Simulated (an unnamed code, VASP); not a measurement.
# Ga37N36 (start site: Ga_i (6-fold void)) in two plane-wave programs

Aim: how closely do two programs agree when they are given the same cell, functional and k mesh? Of the first pair: The structure shown is the start of the unnamed-code relaxation below; VASP solves that cell, so the two are compared at the walk's first step.

Program: the unnamed code. Level of theory: plane waves, with VASP 6.6.1 beside it; r2SCAN. Results are calculated unless marked as measured.

### 1. Set-up

The cell holds 73 atoms: 37 Ga and 36 N. Cell: a = 9.549 Å, b = 9.549 Å, c = 10.367 Å, α = 90.0°, β = 90.0°, γ = 120.0°. It derives from GaN (GaN (P6_3mc)). Nearest the centre at fractional (0.721, 0.776, 0.344): Ga37 at 0.05 Å, N70 at 1.84 Å, N58 at 1.86 Å, Ga21 at 1.88 Å, Ga34 at 1.89 Å, N71 at 1.91 Å, Ga33 at 1.91 Å, Ga17 at 2.86 Å. The cell carries charge +1.

Structure file:

```
Ga N
1.0
     9.54926    0.00000    0.00000
    -4.77463    8.26990    0.00000
     0.00000    0.00000   10.36716
Ga N
37 36
Direct
  0.22253 0.11645 0.25002
  0.11430 0.21959 0.50062
  0.22763 0.11282 0.74755
  0.11707 0.22576 0.99970
  0.21713 0.43991 0.24761
  0.11064 0.55575 0.49474
  0.22615 0.44245 0.74958
  0.11434 0.56107 0.99757
  0.22068 0.77667 0.25417
  0.11278 0.88635 0.50303
  0.21956 0.78115 0.74987
  0.11085 0.88877 0.99478
  0.55020 0.10701 0.24780
  0.44997 0.22721 0.49917
  0.55062 0.10786 0.75228
  0.43853 0.21983 0.99912
  0.55925 0.44934 0.25224
  0.44248 0.55950 0.49908
  0.55976 0.44994 0.74823
  0.45003 0.56035 0.99883
  0.55061 0.77365 0.25185
  0.44766 0.89469 0.49840
  0.55238 0.77196 0.75064
  0.44232 0.88296 0.99902
  0.88855 0.11330 0.25388
  0.77365 0.22237 0.50245
  0.88649 0.11234 0.75344
  0.77935 0.22310 0.00423
  0.88800 0.43894 0.25060
  0.77939 0.55744 0.50409
  0.89426 0.44475 0.74910
  0.77896 0.55575 0.99487
  0.89121 0.77607 0.24597
  0.77488 0.88562 0.50342
  0.89081 0.78260 0.75238
  0.77257 0.88792 0.00162
  0.72055 0.77655 0.34841
  0.21869 0.10919 0.43397
  0.11417 0.22165 0.19166
  0.22059 0.10544 0.93661
  0.10559 0.22165 0.68813
  0.21694 0.44414 0.43898
  0.10894 0.55696 0.19176
  0.22661 0.44317 0.93719
  0.10940 0.55285 0.68360
  0.22130 0.77498 0.43368
  0.11492 0.89481 0.18877
  0.22792 0.78236 0.93777
  0.10911 0.88780 0.69248
  0.55139 0.10919 0.43445
  0.44028 0.21790 0.18520
  0.55406 0.10532 0.93758
  0.44328 0.22660 0.68649
  0.55035 0.44075 0.43580
  0.44738 0.55527 0.19186
  0.55635 0.44982 0.93931
  0.44788 0.55877 0.68418
  0.55392 0.77861 0.43358
  0.44628 0.89215 0.18385
  0.55106 0.77413 0.93497
  0.43843 0.88671 0.68804
  0.88892 0.11572 0.44024
  0.77867 0.22781 0.18819
  0.89085 0.10786 0.93555
  0.77495 0.22540 0.68871
  0.88940 0.44801 0.44168
  0.78131 0.55563 0.19147
  0.89475 0.44656 0.93893
  0.77314 0.55164 0.68524
  0.88305 0.77377 0.43821
  0.77571 0.89022 0.18395
  0.88437 0.77244 0.93951
  0.77961 0.88671 0.68437
```

### 2. The unnamed code: relaxation, r2SCAN

The unnamed code runs on its default PAW (the set named soft_2) files.

The two programs are compared at the cell with which this relaxation starts, whose forces are those of its first step.

Contents of input.yaml:

```yaml
crystal:
  lattice:
    - [3.18308641, 0.0, 0.0]
    - [-1.5915432, 2.75663369, 0.0]
    - [0.0, 0.0, 5.18358056]
  atoms:
    - { symbol: Ga, position: [0.666667, 0.333333, 0.499108] }
    - { symbol: Ga, position: [0.333333, 0.666667, 0.999108] }
    - { symbol: "N", position: [0.666667, 0.333333, 0.875892] }
    - { symbol: "N", position: [0.333333, 0.666667, 0.375892] }
  supercell: [3, 3, 2]
  defects:
    - { interstitial: { symbol: Ga, position: [0.72109, 0.775513, 0.34375] } }
total_charge: 1
basis:
  ecutwfc: 500
  xc_grid: 2
hamiltonian:
  xc: r2scan
kpoints:
  mp_grid: { grid: [1, 1, 1], shift: [0.25, 0.25, 0.25] }
scf:
  occupations: { method: fixed }
  max_iter: 60
output:
  forces: true
  charged_corrections:
    epsilon: [5.84, 5.84, 6.02]
    static_epsilon: [10.1, 10.1, 11.18]
    defect_position: [0.72109, 0.775513, 0.34375]
relax:
  f_tol: 0.02
  max_steps: 60
  random_displacement: { amplitude: 0.05, seed: 1896 }
checkpoint:
  write: "../qp1.relax.run"
  compress: false
  write_wavefunctions: true
  write_every: 100000
```

Launch:

```bash
$ dft run input.yaml --threads 32 --pin off --max-ram 84787MiB --backend cuda --events-out ev --progress --plain --runs-dir out --max-vram 78GiB
```

Numbers of over 12 decimals in the logs are rounded to 6 here.

Log:

```text
Engine: dft, aarch64-unknown-linux-gnu
Pseudopotentials: kind: paw
Pseudopotential: Ga, paw, valence charge 13, recommended cutoff 500 eV (meta_gga), Ga.paw
Pseudopotential: N, paw, valence charge 5, recommended cutoff 500 eV (meta_gga), N.paw
Functional definition: r2SCAN
  parameter k0 = 0.174
  parameter k1 = 0.065
  parameter a1 = 4.9479
  exchange = r2scan_x(k0 = k0, k1 = k1, a1 = a1)
  correlation = r2scan_c
[...]
Crystal: 73 atoms, lattice volume = 818.710 Å³
Basis set: ecut = 500 eV, 20899 PW (Γ), exchange–correlation on 144×144×160 points (8 copies of the dense FFT grid, shifted against one another)
Bands: 403, of which v1, the nominal top of the filled ones, is band 330 counted from 1 (329 counted from 0)
Symmetry: 1 space group operations
k-points: 1
Non-local potential: Ga, projectors of the file, l = 0: 2, l = 1: 2, l = 2: 3, l = 3: 1
Non-local potential: N, projectors of the file, l = 0: 2, l = 1: 2, l = 2: 1
PAW form: soft (Blöchl's): semilocal exchange-correlation on the pseudo side does not see the compensation charge
PAW frozen core: Ga, regenerated for the run's functional (the file was generated under x = pbe(κ = 0.804, μ = 0.219515), c = pbe(β = 0.066725))
PAW frozen core: N, regenerated for the run's functional (the file was generated under x = pbe(κ = 0.804, μ = 0.219515), c = pbe(β = 0.066725))
PAW one-centre angular grid: Ga, 590 points (default); XC on 160 Gauss nodes
PAW one-centre angular grid: N, 302 points (default); XC on 160 Gauss nodes
Initial density: superposition of atomic densities (neutral atoms scaled as one to the charged cell's electrons: chi_scale 0, normalization atom), corrected by the library's trained network
Initial wavefunctions: pseudopotential atomic-orbital guess
[...]
Functional: x = r2scan, c = r2scan; τ floored in thin density (d = 2e-4 eV/Å³)
SCF iter   1: F=—  HF=-154135.178814 eV  |Δ(HF+E_count)|=         —  Δρ=2.03e-2  dr2=2.26e0  dr2_τ=3.41e0  Hψ=1390
preconditioner: auto → Resta (q_TF=auto, 2.632 Å⁻¹)  ε∞=4.5  [insulator: Δε(μ)=1.103 eV  Ē_g=17.889 eV  n_scr=242 (ndim 8)  ℏωp=33.3 eV  f_vac=0.007  ε∞_Penn≈4.5]
SCF iter   2: F=—  HF=-154135.862241 eV  |Δ(HF+E_count)|=   6.83e-1  Δρ=8.15e-3  dr2=3.77e-1  dr2_τ=1.83e-2  Hψ=774
[...]
SCF iter   8: F=-154135.767288 eV  HF=-154135.767287 eV  |Δ(HF+E_count)|=   7.30e-6  Δρ=1.58e-5  dr2=1.76e-6  dr2_τ=9.44e-8  Hψ=1397
SCF 1 converged in 8 iterations: F = -154135.767288 eV  dr2 = 1.76e-6
  greatest PAW one-centre occupation: 0.996 electrons in one spin orbital (limit 2), on the Ga atom at site 65 (counted from 0), in its partial waves of l = 2
relax step   1: F+E_penalty+E_count = -154135.76728820 eV  Δ(F+E_penalty+E_count) = +0.000e0 eV  max|allowed force component| = 1.261e1 eV/Å  Δτ_max = 0.0000 Å  (8 SCF iters, dr2 threshold 1.00e-5 eV, accepted)
[... from here on, the SCF cycles and remarks between the steps are left out ...]
relax step   2: F+E_penalty+E_count = -154142.78166892 eV  Δ(F+E_penalty+E_count) = -7.014e0 eV  max|allowed force component| = 4.170e0 eV/Å  Δτ_max = 0.1963 Å  (7 SCF iters, dr2 threshold 1.00e-4 eV, accepted)
relax step   3: F+E_penalty+E_count = -154144.81071705 eV  Δ(F+E_penalty+E_count) = -2.029e0 eV  max|allowed force component| = 1.483e0 eV/Å  Δτ_max = 0.1947 Å  (6 SCF iters, dr2 threshold 1.00e-4 eV, accepted)
relax step   4: F+E_penalty+E_count = -154145.36569986 eV  Δ(F+E_penalty+E_count) = -5.550e-1 eV  max|allowed force component| = 9.775e-1 eV/Å  Δτ_max = 0.2000 Å  (6 SCF iters, dr2 threshold 1.00e-4 eV, accepted)
relax step   5: F+E_penalty+E_count = -154145.60118315 eV  Δ(F+E_penalty+E_count) = -2.355e-1 eV  max|allowed force component| = 5.329e-1 eV/Å  Δτ_max = 0.1951 Å  (6 SCF iters, dr2 threshold 1.00e-4 eV, accepted)
relax step   6: F+E_penalty+E_count = -154145.81934601 eV  Δ(F+E_penalty+E_count) = -2.182e-1 eV  max|allowed force component| = 4.904e-1 eV/Å  Δτ_max = 0.2000 Å  (6 SCF iters, dr2 threshold 8.44e-5 eV, accepted)
relax step   7: F+E_penalty+E_count = -154145.82892230 eV  Δ(F+E_penalty+E_count) = -9.576e-3 eV  max|allowed force component| = 1.066e0 eV/Å  Δτ_max = 0.1805 Å  (6 SCF iters, dr2 threshold 7.15e-5 eV, accepted)
relax step   8: F+E_penalty+E_count = -154145.92498556 eV  Δ(F+E_penalty+E_count) = -9.606e-2 eV  max|allowed force component| = 6.447e-1 eV/Å  Δτ_max = 0.1908 Å  (6 SCF iters, dr2 threshold 1.00e-4 eV, accepted)
relax step   9: F+E_penalty+E_count = -154145.99640761 eV  Δ(F+E_penalty+E_count) = -7.142e-2 eV  max|allowed force component| = 2.461e-1 eV/Å  Δτ_max = 0.1390 Å  (6 SCF iters, dr2 threshold 1.00e-4 eV, accepted)
relax step  10: F+E_penalty+E_count = -154146.01614679 eV  Δ(F+E_penalty+E_count) = -1.974e-2 eV  max|allowed force component| = 1.177e-1 eV/Å  Δτ_max = 0.0412 Å  (6 SCF iters, dr2 threshold 8.82e-6 eV, accepted)
relax step  11: F+E_penalty+E_count = -154146.01930265 eV  Δ(F+E_penalty+E_count) = -3.156e-3 eV  max|allowed force component| = 4.928e-2 eV/Å  Δτ_max = 0.0194 Å  (6 SCF iters, dr2 threshold 2.02e-6 eV, accepted)
relax step  12: F+E_penalty+E_count = -154146.02001588 eV  Δ(F+E_penalty+E_count) = -7.132e-4 eV  max|allowed force component| = 6.672e-3 eV/Å  Δτ_max = 0.0072 Å  (6 SCF iters, dr2 threshold 4.26e-7 eV, accepted)
relax step  13: F+E_penalty+E_count = -154146.02001592 eV  Δ(F+E_penalty+E_count) = -3.417e-8 eV  max|allowed force component| = 6.644e-3 eV/Å  Δτ_max = 0.0000 Å  (2 SCF iters, accepted)
[...]
NSCF: frozen V_eff on 1 k-points
the band table was solved once a step of the walk had ended and its energy, with any forces and stress, was formed, with the checks that follow a solve (1945 applications of the Hamiltonian). They found nothing against the state; the energy, forces and stress were not computed again (output.eigenvalues in the input reference)
[...]
iter 1 solved again at ethr=1.85e-12 eV; its pass at ethr=3.10e-3 eV (dr2=1.22e-8 eV) is discarded
SCF iter   1: F=—  HF=-154146.020016 eV  |Δ(HF+E_count)|=         —  Δρ=1.19e-6  dr2=1.19e-8  dr2_τ=9.39e-10  Hψ=1450
[...]
SCF iter   2: F=-154146.020016 eV  HF=-154146.020016 eV  |Δ(HF+E_count)|=   5.70e-9  Δρ=8.09e-7  dr2=5.68e-9  dr2_τ=1.12e-10  Hψ=1061
SCF 14 converged in 2 iterations: F = -154146.020016 eV  dr2 = 5.68e-9
[...]
NSCF: frozen V_eff on 1 k-points
the band table was solved once a step of the walk had ended and its energy, with any forces and stress, was formed, with the checks that follow a solve (1444 applications of the Hamiltonian). They found nothing against the state; the energy, forces and stress were not computed again (output.eigenvalues in the input reference)
SCF converged after 2 iterations
Free energy (F): -154146.020016 eV
Harris-Foulkes:  -154146.020016 eV  (|F-HF|=3.67e-9)
Internal energy: -154146.020016 eV  (E = F + TS)
E sigma→0 (E₀):  -154146.020016 eV
Fermi energy:    11.311093 eV
--- Per-component energies (eV) ---
  E_band       = -399.429966
  E_kinetic    = 9021.904685
  E_local      = -71776.512737  (includes V_loc(G=0)·N_el)
  E_nonlocal   = 17576.959331
  E_hartree    = 33209.742500
  E_xc         = -4448.152996
  E_vxc        = -5232.574002  (∫ρ·V_xc dr)
  E_paw        = -78938.907707  (= ΣΔE_a)
  E_vpaw       = -16694.001437  (= ΣTr[D̂ρ^β])
  E_aug_tail   = -0.000893  (compensation charges beyond the density's cutoff)
  E_vtau       = 285.310089  (kinetic-family band-sum trace: ∫τ·v_τ [+ j·A + Jᵃ·Aᵃ] dr)
  E_ewald      = -58765.824289
  E_core_change = -25.227910  (= ΣΔE_core)
  E_smearing   = -0.000000  (= −TS)
  E_closure    = 0.000000  (closes the sum)
  E_deformation_potential = 18.445377  (in the stress; not in F)
  Σ components = -154146.020016   (vs F -154146.020016, Δ=0.00e0)
--- Forces (eV/Å), atoms counted from 1 ---
  atom   1  Ga     0.00200562    -0.00239819    -0.00260864
  atom   2  Ga     0.00158298    -0.00063683    -0.00024163
  atom   3  N     -0.00101595    -0.00094169     0.00288795
  atom   4  N     -0.00047012     0.00169040     0.00013281
  atom   5  Ga     0.00024827     0.00117378     0.00078285
  atom   6  Ga     0.00080040     0.00273053     0.00030403
  [... 67 more lines of this table ...]
  max |Σ_I F_I| component: 5.09e-3 eV/Å
--- Charged-cell corrections in eV (Makov–Payne, q = +1.000 e, ε = [10.100, 10.100, 11.180]) ---
  F (periodic)     = -154146.020016  (uncorrected; the corrections below are reported, never added to it)
  E_corr1          = +0.209944  (monopole, q²α_M/2ε̄L, of the cell on which ε is isotropic)
  F Makov-Payne    = -154145.810072  (F + E_corr1; no measured alignment; for a localised charge, not one spread in a band: unchecked)
  no potential alignment in this run, which stands beside a crystal: run the host's input off dft write-host-input, and read the two finished runs by dft place-levels (neither reads a slab, a wire or a sheet, whose cell leaves a vacuum)
--- Band table (eV) ---
  k-point 0: bands = ["-7.0091", "-6.7974", "-6.7296", "-6.6434", "-6.4999", "-6.4788", "-6.3885", "-6.3648", "-6.3222", "-6.2836", "-6.2582", "-6.2424", "-6.2234", "-6.1907", "-6.1731", "-6.1555", "-
--- Relaxed structure (13 steps of the walk, 13 accepted, 0 SCFs on fresh bases) ---
  F+E_penalty+E_count = -154146.02001592 eV   max|allowed force component| = 6.644e-3 eV/Å
  atoms:
    - { symbol: Ga, position: [0.217318, 0.108569, 0.248674] }
    - { symbol: Ga, position: [0.113411, 0.225111, 0.498930] }
    - { symbol: N, position: [0.221746, 0.111691, 0.437307] }
    - { symbol: N, position: [0.111011, 0.223654, 0.188546] }
    - { symbol: Ga, position: [0.224012, 0.114178, 0.750407] }
    - { symbol: Ga, position: [0.112012, 0.225152, 1.000572] }
  [... 67 more lines of this table ...]
```

The job ended after 12 s (1 × NVIDIA GB200 (shared by up to 2 runs) with 32 threads of Arm Neoverse V2, shared host; peak memory 1.8 GiB).

In the SCF lines HF is the Harris–Foulkes energy and dr2 the Hartree energy of the density residual, in eV; the loop may stop once dr2 is under the threshold and the program's other checks hold. Hψ counts applications of the Hamiltonian.

### 3. VASP: single point, r2SCAN, start cell, pair 1

The same cell, functional and mesh now go to VASP, with its own data sets.

Lines of VASP's logs that name or quote its potential files are left out.

Contents of INCAR:

```
SYSTEM = Ga37N36
PREC = Accurate
ENCUT = 580
EDIFF = 1E-06
NELM = 120
ISMEAR = 0
SIGMA = 0.01
LREAL = Auto
ALGO = Normal
METAGGA = R2SCAN
LASPH = .TRUE.
NELECT = 660
NBANDS = 384
LORBIT = 11
LWAVE = .FALSE.
LCHARG = .FALSE.
ISIF = 2
ISYM = 0
GGA_COMPAT = .FALSE.
EFERMI = MIDGAP
LMIXTAU = .TRUE.
NCORE = 2
```

Contents of POSCAR:

```
Ga37N36
1.0
    9.5492592266      0.0000000000      0.0000000000
   -4.7746296133      8.2699010776      0.0000000000
    0.0000000000      0.0000000000     10.3671611136
Ga N
37 36
Direct
    0.2225291260      0.1164463747      0.2500202294
    0.1142987181      0.2195915021      0.5006192094
    0.2276268504      0.1128187618      0.7475527693
    0.1170680286      0.2257584441      0.9996950840
    0.2171268190      0.4399085268      0.2476087689
    0.1106370465      0.5557502994      0.4947352456
    0.2261457757      0.4424478559      0.7495783961
    0.1143444976      0.5610707984      0.9975729987
    0.2206789793      0.7766719263      0.2541679416
    0.1127812585      0.8863467569      0.5030306699
    0.2195649620      0.7811459822      0.7498677714
    0.1108488578      0.8887651655      0.9947757045
    0.5501950323      0.1070145812      0.2478016857
    0.4499659140      0.2272094893      0.4991723330
    0.5506182538      0.1078610242      0.7522792319
    0.4385285487      0.2198333430      0.9991163334
    0.5592510868      0.4493403204      0.2522387731
    0.4424845525      0.5594988328      0.4990758746
    0.5597628282      0.4499449226      0.7482279782
    0.4500287452      0.5603452758      0.9988269582
    0.5506067955      0.7736489155      0.2518529394
    0.4476592938      0.8946902666      0.4984006657
    0.5523783566      0.7719560295      0.7506394388
    0.4423182537      0.8829609848      0.9990198750
    0.8885482110      0.1133024435      0.2538785663
    0.7736460986      0.2223726720      0.5024519194
    0.8864937268      0.1123350801      0.7534367330
    0.7793495883      0.2230981946      0.0042286298
    0.8880041138      0.4389411634      0.2505989799
    0.7793887007      0.5574431854      0.5040917125
    0.8942572494      0.4447453440      0.7490961040
    0.7789611383      0.5557502994      0.9948721629
    0.8912140540      0.7760673241      0.2459689757
    0.7748782598      0.8856212343      0.5034165036
    0.8908136998      0.7825970274      0.7523756904
    0.7725712384      0.8879187225      0.0016242524
    0.7205525859      0.7765510058      0.3484078197
    0.2186920727      0.1091911489      0.4339664399
    0.1141746200      0.2216471494      0.1916628842
    0.2205877320      0.1054426156      0.9366112761
    0.1055875665      0.2216471494      0.6881343814
    0.2169390829      0.4441407419      0.4389822778
    0.1089378050      0.5569595037      0.1917593426
    0.2266132571      0.4431733784      0.9371900266
    0.1093954417      0.5528482091      0.6836008356
    0.2212986186      0.7749790402      0.4336770646
    0.1149190703      0.8948111870      0.1887691315
    0.2279188563      0.7823551865      0.9377687772
    0.1091085341      0.8877978021      0.6924750104
    0.5513880363      0.1091911489      0.4344487320
    0.4402839095      0.2178986161      0.1852001699
    0.5540609967      0.1053216951      0.9375758603
    0.4432756829      0.2266048871      0.6864945883
    0.5503507242      0.4407549698      0.4357991499
    0.4473846960      0.5552666177      0.1918558010
    0.5563513227      0.4498240021      0.9393121119
    0.4478814003      0.5587733102      0.6841795861
    0.5539234257      0.7786066532      0.4335806062
    0.4462849091      0.8921509376      0.1838497520
    0.5510580767      0.7741325972      0.9349714829
    0.4384329113      0.8867095182      0.6880379230
    0.8889196540      0.1157208522      0.4402362373
    0.7786706519      0.2278140914      0.1881903810
    0.8908540692      0.1078610242      0.9355502334
    0.7749481636      0.2253956828      0.6887131320
    0.8893970250      0.4480101957      0.4416831136
    0.7813092419      0.5556293790      0.1914699674
    0.8947452720      0.4465591505      0.9389262782
    0.7731355651      0.5516390048      0.6852406288
    0.8830490588      0.7737698359      0.4382106104
    0.7757096656      0.8902162107      0.1839462105
    0.8843736796      0.7724397112      0.9395050287
    0.7796112083      0.8867095182      0.6843725030
```

Contents of KPOINTS:

```
Points of the shifted mesh
1
Reciprocal
 0.2500000000  0.2500000000  0.2500000000 1
```

PAW data sets: Ga_d and N (PBE family, release 64).

Launch:

```bash
$ mpirun -np 8 vasp_std
```

Log:

```text
[banner, memory and clock lines left out]
running    8 mpi-ranks, on    1 nodes
[...]
|                                                                             |
|               ----> ADVICE to this user running VASP <----                  |
|                                                                             |
|     You enforced a specific xc type in the INCAR file but a different       |
|     [... a line on the potential file left out ...]
|     I HOPE YOU KNOW WHAT YOU ARE DOING!                                     |
|                                                                             |

 LDA part: xc-table for (None), standard interpolation
 POSCAR, INCAR and KPOINTS ok, starting setup
[...]
entering main loop
       N       E                     dE             d eps       ncg     rms          rms(c)
DAV:   1     0.135656159390E+05    0.13566E+05   -0.24907E+05   768   0.357E+03
DAV:   2     0.272805490896E+04   -0.10838E+05   -0.10362E+05   768   0.103E+03
DAV:   3    -0.410160754948E+03   -0.31382E+04   -0.29585E+04   888   0.359E+02
DAV:   4    -0.893512671356E+03   -0.48335E+03   -0.46796E+03   816   0.139E+02
DAV:   5    -0.967029497513E+03   -0.73517E+02   -0.72593E+02  1312   0.505E+01BRMIX: very serious problems
 the old and the new charge density differ
 old charge density:   661.00000 new  660.00000
    0.433E+01
DAV:   6    -0.846023175989E+03    0.12101E+03   -0.23606E+02  1232   0.613E+01    0.136E+01
DAV:   7    -0.794096043943E+03    0.51927E+02   -0.58487E+01   912   0.189E+01    0.102E+01
DAV:   8    -0.832083265819E+03   -0.37987E+02   -0.22547E+01   880   0.398E+01    0.490E+00
DAV:   9    -0.785188761400E+03    0.46895E+02   -0.11492E+01   888   0.163E+01    0.440E+00
[...]
DAV:  24    -0.790964393176E+03    0.21776E-05   -0.20683E-06   520   0.867E-03    0.113E-03
DAV:  25    -0.790964394728E+03   -0.15518E-05   -0.26618E-06   496   0.611E-03    0.725E-04
DAV:  26    -0.790964394995E+03   -0.26736E-06   -0.58316E-07   456   0.278E-03
   1 F= -.79096439E+03 E0= -.79096439E+03  d E =0.000000E+00
```

OUTCAR, selected parts (step 3):

```text
  FREE ENERGIE OF THE ION-ELECTRON SYSTEM (eV)
  ---------------------------------------------------
  free  energy   TOTEN  =      -790.9643949950 eV

  energy  without entropy=     -790.9643949950  energy(sigma->0) =     -790.96439499

[... 1 further part left out ...]
```

The run ends at a pressure of 7.54 GPa, with forces up to 16 eV/Å.

[end of part 1 of 2]

[Lines on the potential files, build, host, timing and source positions are cut from VASP's logs without a mark.]

[Logs are printed without paths, hosts, clocks, repeated set-up lines and the standing remarks that a program may print on its own settings, such as how far it seeks lower states.]

[Hosts, paths, dates, database ids (printed as entryN), source tags and the programs' standing remarks are cut or masked in the printed files.]

[VASP runs that did not converge can be left out without a line of their own.]
